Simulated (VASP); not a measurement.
# MnCl2 (R-3m) in VASP: single point with PBE

Aim: the single point of MnCl2 with PBE.

Everything below comes from runs of VASP 6.6.1. Logs are shortened: lines on timing, memory, paths and dates and some standing lists are left out, and cuts for length are marked.

### Step 1. The crystal as given

The structure is trigonal, space group R-3m (No. 166). The conventional cell has a = 3.690 Å, b = 3.690 Å, c = 18.222 Å, α = 90.00°, β = 90.00°, γ = 120.00°. Mn (site symmetry -3m) is surrounded by 6 Cl at 2.54 Å. Around Cl (site symmetry 3m) lie 3 Mn at 2.54 Å.

The cell comes from a database or a generator and needn't be the stable form of this composition.

### Step 2. Single point, PBE, collinear spin, typed start

The input, INCAR:

```
SYSTEM = MnCl2
PREC = Accurate ; ENCUT = 520
EDIFF = 1E-6 ; ISMEAR = 0
SIGMA = 0.1 ; LREAL = .FALSE.
LASPH = .TRUE. ; NELM = 150
ALGO = Normal ; ISIF = 2
LWAVE = .FALSE. ; LCHARG = .TRUE.
ISPIN = 2 ; MAGMOM = 4 0 0
LORBIT = 11 ; LMAXMIX = 4
GGA = PE ; LELF = .TRUE.
LVHAR = .TRUE. ; NBANDS = 24
```

The input, KPOINTS:

```
regular mesh
0
G
  6 6 6
  0 0 0
```

The input, POSCAR:

```
MnCl2
1.0
    1.8448420000      1.0651200000      6.0740220000
   -1.8448420000      1.0651200000      6.0740220000
    0.0000000000     -2.1302400000      6.0740220000
Mn Cl
1 2
Direct
    0.0000000000      0.0000000000      0.0000000000
    0.7427980000      0.7427980000      0.7427980000
    0.2572020000      0.2572020000      0.2572020000
```

Potentials or basis: VASP PAW PBE potentials, release 64 (Mn_pv, Cl).

Run with:

```console
$ cat potpaw_PBE.64/Mn_pv/POTCAR potpaw_PBE.64/Cl/POTCAR > POTCAR
$ mpirun -np 1 vasp_std > vasp.out
```

OUTCAR:

```text
SYSTEM = MnCl2
   PREC = Accurate
   ENCUT = 520
   EDIFF = 1E-6
   ISMEAR = 0
   LREAL = .FALSE.
   LASPH = .TRUE.
   NELM = 150
   ISIF = 2
   ISPIN = 2
   LORBIT = 11
   GGA = PE

 ion  position               nearest neighbor table
   1  0.000  0.000  0.000-   2 2.54   3 2.54   2 2.54   2 2.54   3 2.54   3 2.54
   2  0.743  0.743  0.743-   1 2.54   1 2.54   1 2.54
   3  0.257  0.257  0.257-   1 2.54   1 2.54   1 2.54

  LATTYP: Found a trigonal (rhomboedric) cell.
 ALAT       =     6.4367434216
 COS(alpha) =     0.8357081747

  Lattice vectors:

 A1 = (   1.8448420000,   1.0651200000,   6.0740220000)
 A2 = (  -1.8448420000,   1.0651200000,   6.0740220000)
 A3 = (   0.0000000000,  -2.1302400000,   6.0740220000)

Analysis of symmetry for initial positions (statically):
=====================================================================
 Subroutine PRICEL returns:
 Original cell was already a primitive cell.

 Routine SETGRP: Setting up the symmetry group for a
 trigonal (rhombohedral) supercell.

 Subroutine GETGRP returns: Found 12 space group operations
 (whereof 12 operations were pure point group operations)
 out of a pool of 12 trial point group operations.

The static configuration has the point symmetry D_3d.

Analysis of symmetry for dynamics (positions and initial velocities):
=====================================================================
 Subroutine PRICEL returns:
 Original cell was already a primitive cell.

 Routine SETGRP: Setting up the symmetry group for a
 trigonal (rhombohedral) supercell.

 Subroutine GETGRP returns: Found 12 space group operations
 (whereof 12 operations were pure point group operations)
 out of a pool of 12 trial point group operations.

The dynamic configuration has the point symmetry D_3d.

Analysis of structural, dynamic, and magnetic symmetry:
=====================================================================
 Subroutine PRICEL returns:
 Original cell was already a primitive cell.

 Routine SETGRP: Setting up the symmetry group for a
 trigonal (rhombohedral) supercell.

 Subroutine GETGRP returns: Found 12 space group operations
 (whereof 12 operations were pure point group operations)
 out of a pool of 12 trial point group operations.

The overall configuration has the point symmetry D_3d.

 Subroutine INISYM returns: Found 12 space group operations
 (whereof 12 operations are pure point group operations),
 and found     1 'primitive' translations

----------------------------------------------------------------------------------------

                                     Primitive cell

  volume of cell :      71.6119

  direct lattice vectors                    reciprocal lattice vectors
     1.844842000  1.065120000  6.074022000     0.271025920  0.156476891  0.054878519
    -1.844842000  1.065120000  6.074022000    -0.271025920  0.156476891  0.054878519
     0.000000000 -2.130240000  6.074022000     0.000000000 -0.312953783  0.054878519

  length of vectors
     6.436743422  6.436743422  6.436743409     0.317729002  0.317729002  0.317729007

  position of ions in fractional coordinates (direct lattice)
     0.000000000  0.000000000  0.000000000
     0.742798000  0.742798000  0.742798000
     0.257202000  0.257202000  0.257202000

  ion indices of the primitive-cell ions
   primitive index   ion index
                 1           1
                 2           2
                 3           3

----------------------------------------------------------------------------------------

 KPOINTS: regular mesh

Automatic generation of k-mesh.
 Grid dimensions read from file:
 generate k-points for:    6    6    6

 Generating k-lattice:

  Cartesian coordinates                     Fractional coordinates (reciprocal lattice)
     0.045170987  0.026079482  0.009146420     0.166666667  0.000000000 -0.000000000
    -0.045170987  0.026079482  0.009146420     0.000000000  0.166666667 -0.000000000
     0.000000000 -0.052158964  0.009146420    -0.000000000 -0.000000000  0.166666667

  Length of vectors
     0.052954834  0.052954834  0.052954835

  Shift w.r.t. Gamma in fractional coordinates (k-lattice)
     0.000000000  0.000000000  0.000000000

 Subroutine IBZKPT returns following result:
 ===========================================

 Found     32 irreducible k-points:

 Following reciprocal coordinates:
            Coordinates               Weight
  0.000000  0.000000  0.000000      1.000000
  0.166667  0.000000  0.000000      6.000000
  0.333333 -0.000000 -0.000000      6.000000
  0.500000  0.000000 -0.000000      3.000000
  0.166667  0.166667  0.000000      6.000000
  0.333333  0.166667 -0.000000     12.000000
[... 16 lines left out ...]
  0.500000  0.500000  0.166667      6.000000
 -0.333333  0.500000  0.166667     12.000000
 [... further k-points ...]
   k-points           NKPTS =     32   k-points in BZ     NKDIM =     32   number of bands    NBANDS=     24
   number of dos      NEDOS =    301   number of ions     NIONS =      3
   total plane-waves  NPLWV = 110592
   dimension x,y,z NGX =    48 NGY =   48 NGZ =   48
   dimension x,y,z NGXF=    96 NGYF=   96 NGZF=   96
   ions per type =               1   2
   NGX,Y,Z   is equivalent  to a cutoff of  12.40, 12.40, 12.40 a.u.
   NGXF,Y,Z  is equivalent  to a cutoff of  24.79, 24.79, 24.79 a.u.
 SYSTEM =  MnCl2
   PREC   = accura    normal or accurate (medium, high low for compatibility)
   ISTART =      0    job   : 0-new  1-cont  2-samecut
   ICHARG =      2    charge: 1-file 2-atom 10-const
   ISPIN  =      2    spin polarized calculation?
   LNONCOLLINEAR =      F non collinear calculations
   LSORBIT =      F    spin-orbit coupling
   LASPH  =      T    aspherical Exc in radial PAW
   ENCUT  =  520.0 eV  38.22 Ry    6.18 a.u.  11.97 11.97 11.97*2*pi/ulx,y,z
   NELM   =    150;   NELMIN=  2; NELMDL= -5     # of ELM steps
   EDIFF  = 0.1E-05   stopping-criterion for ELM
   LREAL  =      F    real-space projection
[... 7 lines left out ...]
   TEBEG  =    0.0;   TEEND  =   0.0 temperature during run
   PSTRESS=    0.0 pullay stress
   NELECT =      27.0000    total number of electrons
   NUPDOWN=      -1.0000    fix difference up-down
   EMIN   =  10.00;   EMAX   =-10.00  energy-range for DOS
   EFERMI =   0.00;   METHOD = LEGACY
   ISMEAR =     0;   SIGMA  =   0.10  broadening in eV -4-tet -1-fermi 0-gaus
   EFERMI_NEDOS =   21; number of points for ismear=-14 and -15
   IALGO  =     38    algorithm
   IMIX   =      4    mixing-type and parameters
     AMIX     =   0.40;   BMIX     =  1.00
     AMIX_MAG =   1.60;   BMIX_MAG =  1.00
  volume/ion in A,a.u.               =      23.87       161.09
  Fermi-wavevector in a.u.,A,eV,Ry     =   1.182681  2.234943 19.030938  1.398734
  Thomas-Fermi vector in A             =   2.318930
   LORBIT       =     11    0 simple, 1 ext, 2 COOP (PROOUT), +10 PAW based schemes
   GGA     = PE    functional components
   LHFCALC =     F    Hartree Fock is set to
   AEXX    =    0.0000 exact exchange contribution
   IVDW    =     0    specifies the selected vdW correction
   LEPSILON=     F    determine dielectric tensor
   LRPA    =     F    only Hartree local field effects (RPA)
 spin polarized calculation
 Gauss-broadening in eV      SIGMA  =   0.10
  energy-cutoff  :      520.00
  volume of cell :       71.61
 maximum number of plane-waves:      1946
   NGX = 23   NGY = 23   NGZ = 23

 number of electron      27.0000009 magnetization       5.0001108

 Free energy of the ion-electron system (eV)
  ---------------------------------------------------
  ext. energy  EPLUGINS =         0.00000000
  ---------------------------------------------------
  free energy    TOTEN  =       -15.91896320 eV

  energy without entropy =      -15.91896320  energy(sigma->0) =      -15.91896320

 E-fermi :   2.6532     XC(G=0):  -8.6745

 val. band max:        2.0716245384   @ k =   0.5000   0.5000   0.5000
 cond. band min:       3.7641572880   @ k =   0.5000   0.5000  -0.0000
 fundamental gap:      1.6925327495
 Fermi energy:         2.6532098084

 spin component 1

 k-point     1 :       0.0000    0.0000    0.0000
  band No.  band energies     occupation
      1     -47.6491      1.00000
      2     -47.6295      1.00000
      3     -47.6295      1.00000
      4     -13.4325      1.00000
      5     -12.6810      1.00000
      6      -3.0736      1.00000
[... 16 lines left out ...]
     23      12.9988      0.00000
     24      13.4837      0.00000
[... 598 lines left out ...]
      2     -47.6348      1.00000
      3     -47.6318      1.00000
      4     -12.7551      1.00000
      5     -12.6381      1.00000
      6      -3.0664      1.00000
[... 16 lines left out ...]
     23      12.9017      0.00000
     24      14.5336      0.00000

 [... further k-points ...]

 spin component 2

 k-point     1 :       0.0000    0.0000    0.0000
  band No.  band energies     occupation
      1     -42.8485      1.00000
      2     -42.8385      1.00000
      3     -42.8385      1.00000
      4     -13.2494      1.00000
      5     -12.5298      1.00000
      6      -2.5895      1.00000
[... 16 lines left out ...]
     23      13.6534      0.00000
     24      14.0845      0.00000
[... 598 lines left out ...]
      2     -42.8460      1.00000
      3     -42.8417      1.00000
      4     -12.5981      1.00000
      5     -12.4766      1.00000
      6      -2.5963      1.00000
[... 16 lines left out ...]
     23      13.1500      0.00000
     24      14.9963      0.00000

 [... further k-points ...]

------------------------ aborting loop because EDIFF is reached ----------------------------------------

  FORCE on cell =-STRESS in cart. coord.  units (eV):
  Direction    XX          YY          ZZ          XY          YZ          ZX
  --------------------------------------------------------------------------------------
  -------------------------------------------------------------------------------------
  Total        0.3264685      0.3264685      0.3265661      0.0000000     -0.0000000      0.0000000
  in kB        7.3040978      7.3040974      7.3062803      0.0000000     -0.0000000      0.0000000
  external PRESSURE =       7.3048252 kB  Pullay stress =       0.0000000 kB

 VOLUME and BASIS-vectors are now :
 -----------------------------------------------------------------------------
  energy-cutoff  :      520.00
  volume of cell :       71.61
      direct lattice vectors                 reciprocal lattice vectors
     1.844842000  1.065120000  6.074022000     0.271025920  0.156476891  0.054878519
    -1.844842000  1.065120000  6.074022000    -0.271025920  0.156476891  0.054878519
     0.000000000 -2.130240000  6.074022000     0.000000000 -0.312953783  0.054878519

 POSITION                                       TOTAL-FORCE (eV/Angst)
 -----------------------------------------------------------------------------------
      0.00000      0.00000      0.00000         0.000000      0.000000     -0.000000
      0.00000      0.00000     13.53531         0.000000     -0.000000     -0.002738
      0.00000      0.00000      4.68675         0.000000      0.000000      0.002738
 -----------------------------------------------------------------------------------
    total drift:                                0.000000      0.000000     -0.000000

  FREE ENERGIE OF THE ION-ELECTRON SYSTEM (eV)
  ---------------------------------------------------
  free  energy   TOTEN  =       -15.9189631959 eV

  energy  without entropy=      -15.9189631959  energy(sigma->0) =      -15.91896320

 total charge

# of ion       s       p       d       tot
------------------------------------------
    1        0.193   6.151   4.918  11.263
    2        1.600   3.532   0.000   5.132
    3        1.600   3.532   0.000   5.132
--------------------------------------------------
tot          3.393  13.215   4.918  21.526

 magnetization (x)

# of ion       s       p       d       tot
------------------------------------------
    1        0.031   0.024   4.404   4.459
    2        0.009   0.091   0.000   0.100
    3        0.009   0.091   0.000   0.100
--------------------------------------------------
tot          0.049   0.206   4.404   4.659
```

Wall time 7 min (1 thread of AMD EPYC 7R43 (Zen 3), shared host); peak memory 0.39 GiB.

What came out:

```yaml
Free_energy: -15.9190 eV
Pressure: 0.7 GPa
Band_gap_on_the_k_mesh: 1.69 eV, indirect (least direct gap 1.75 eV)
Net_moment: 5.00 μB per cell
Site_moments: Mn +4.46; Cl +0.10 μB
Valence_electrons_inside_the_program's_atomic_spheres: Mn 11.26; Cl 5.13
```

Forces in eV/Å, atoms in the order of the input:
```
Mn   0.000  0.000  0.000
Cl   0.000  0.000 -0.003
Cl   0.000  0.000  0.003
```

Caveat: a cell with one magnetic atom can't hold antiferromagnetic order, which such compounds often take.
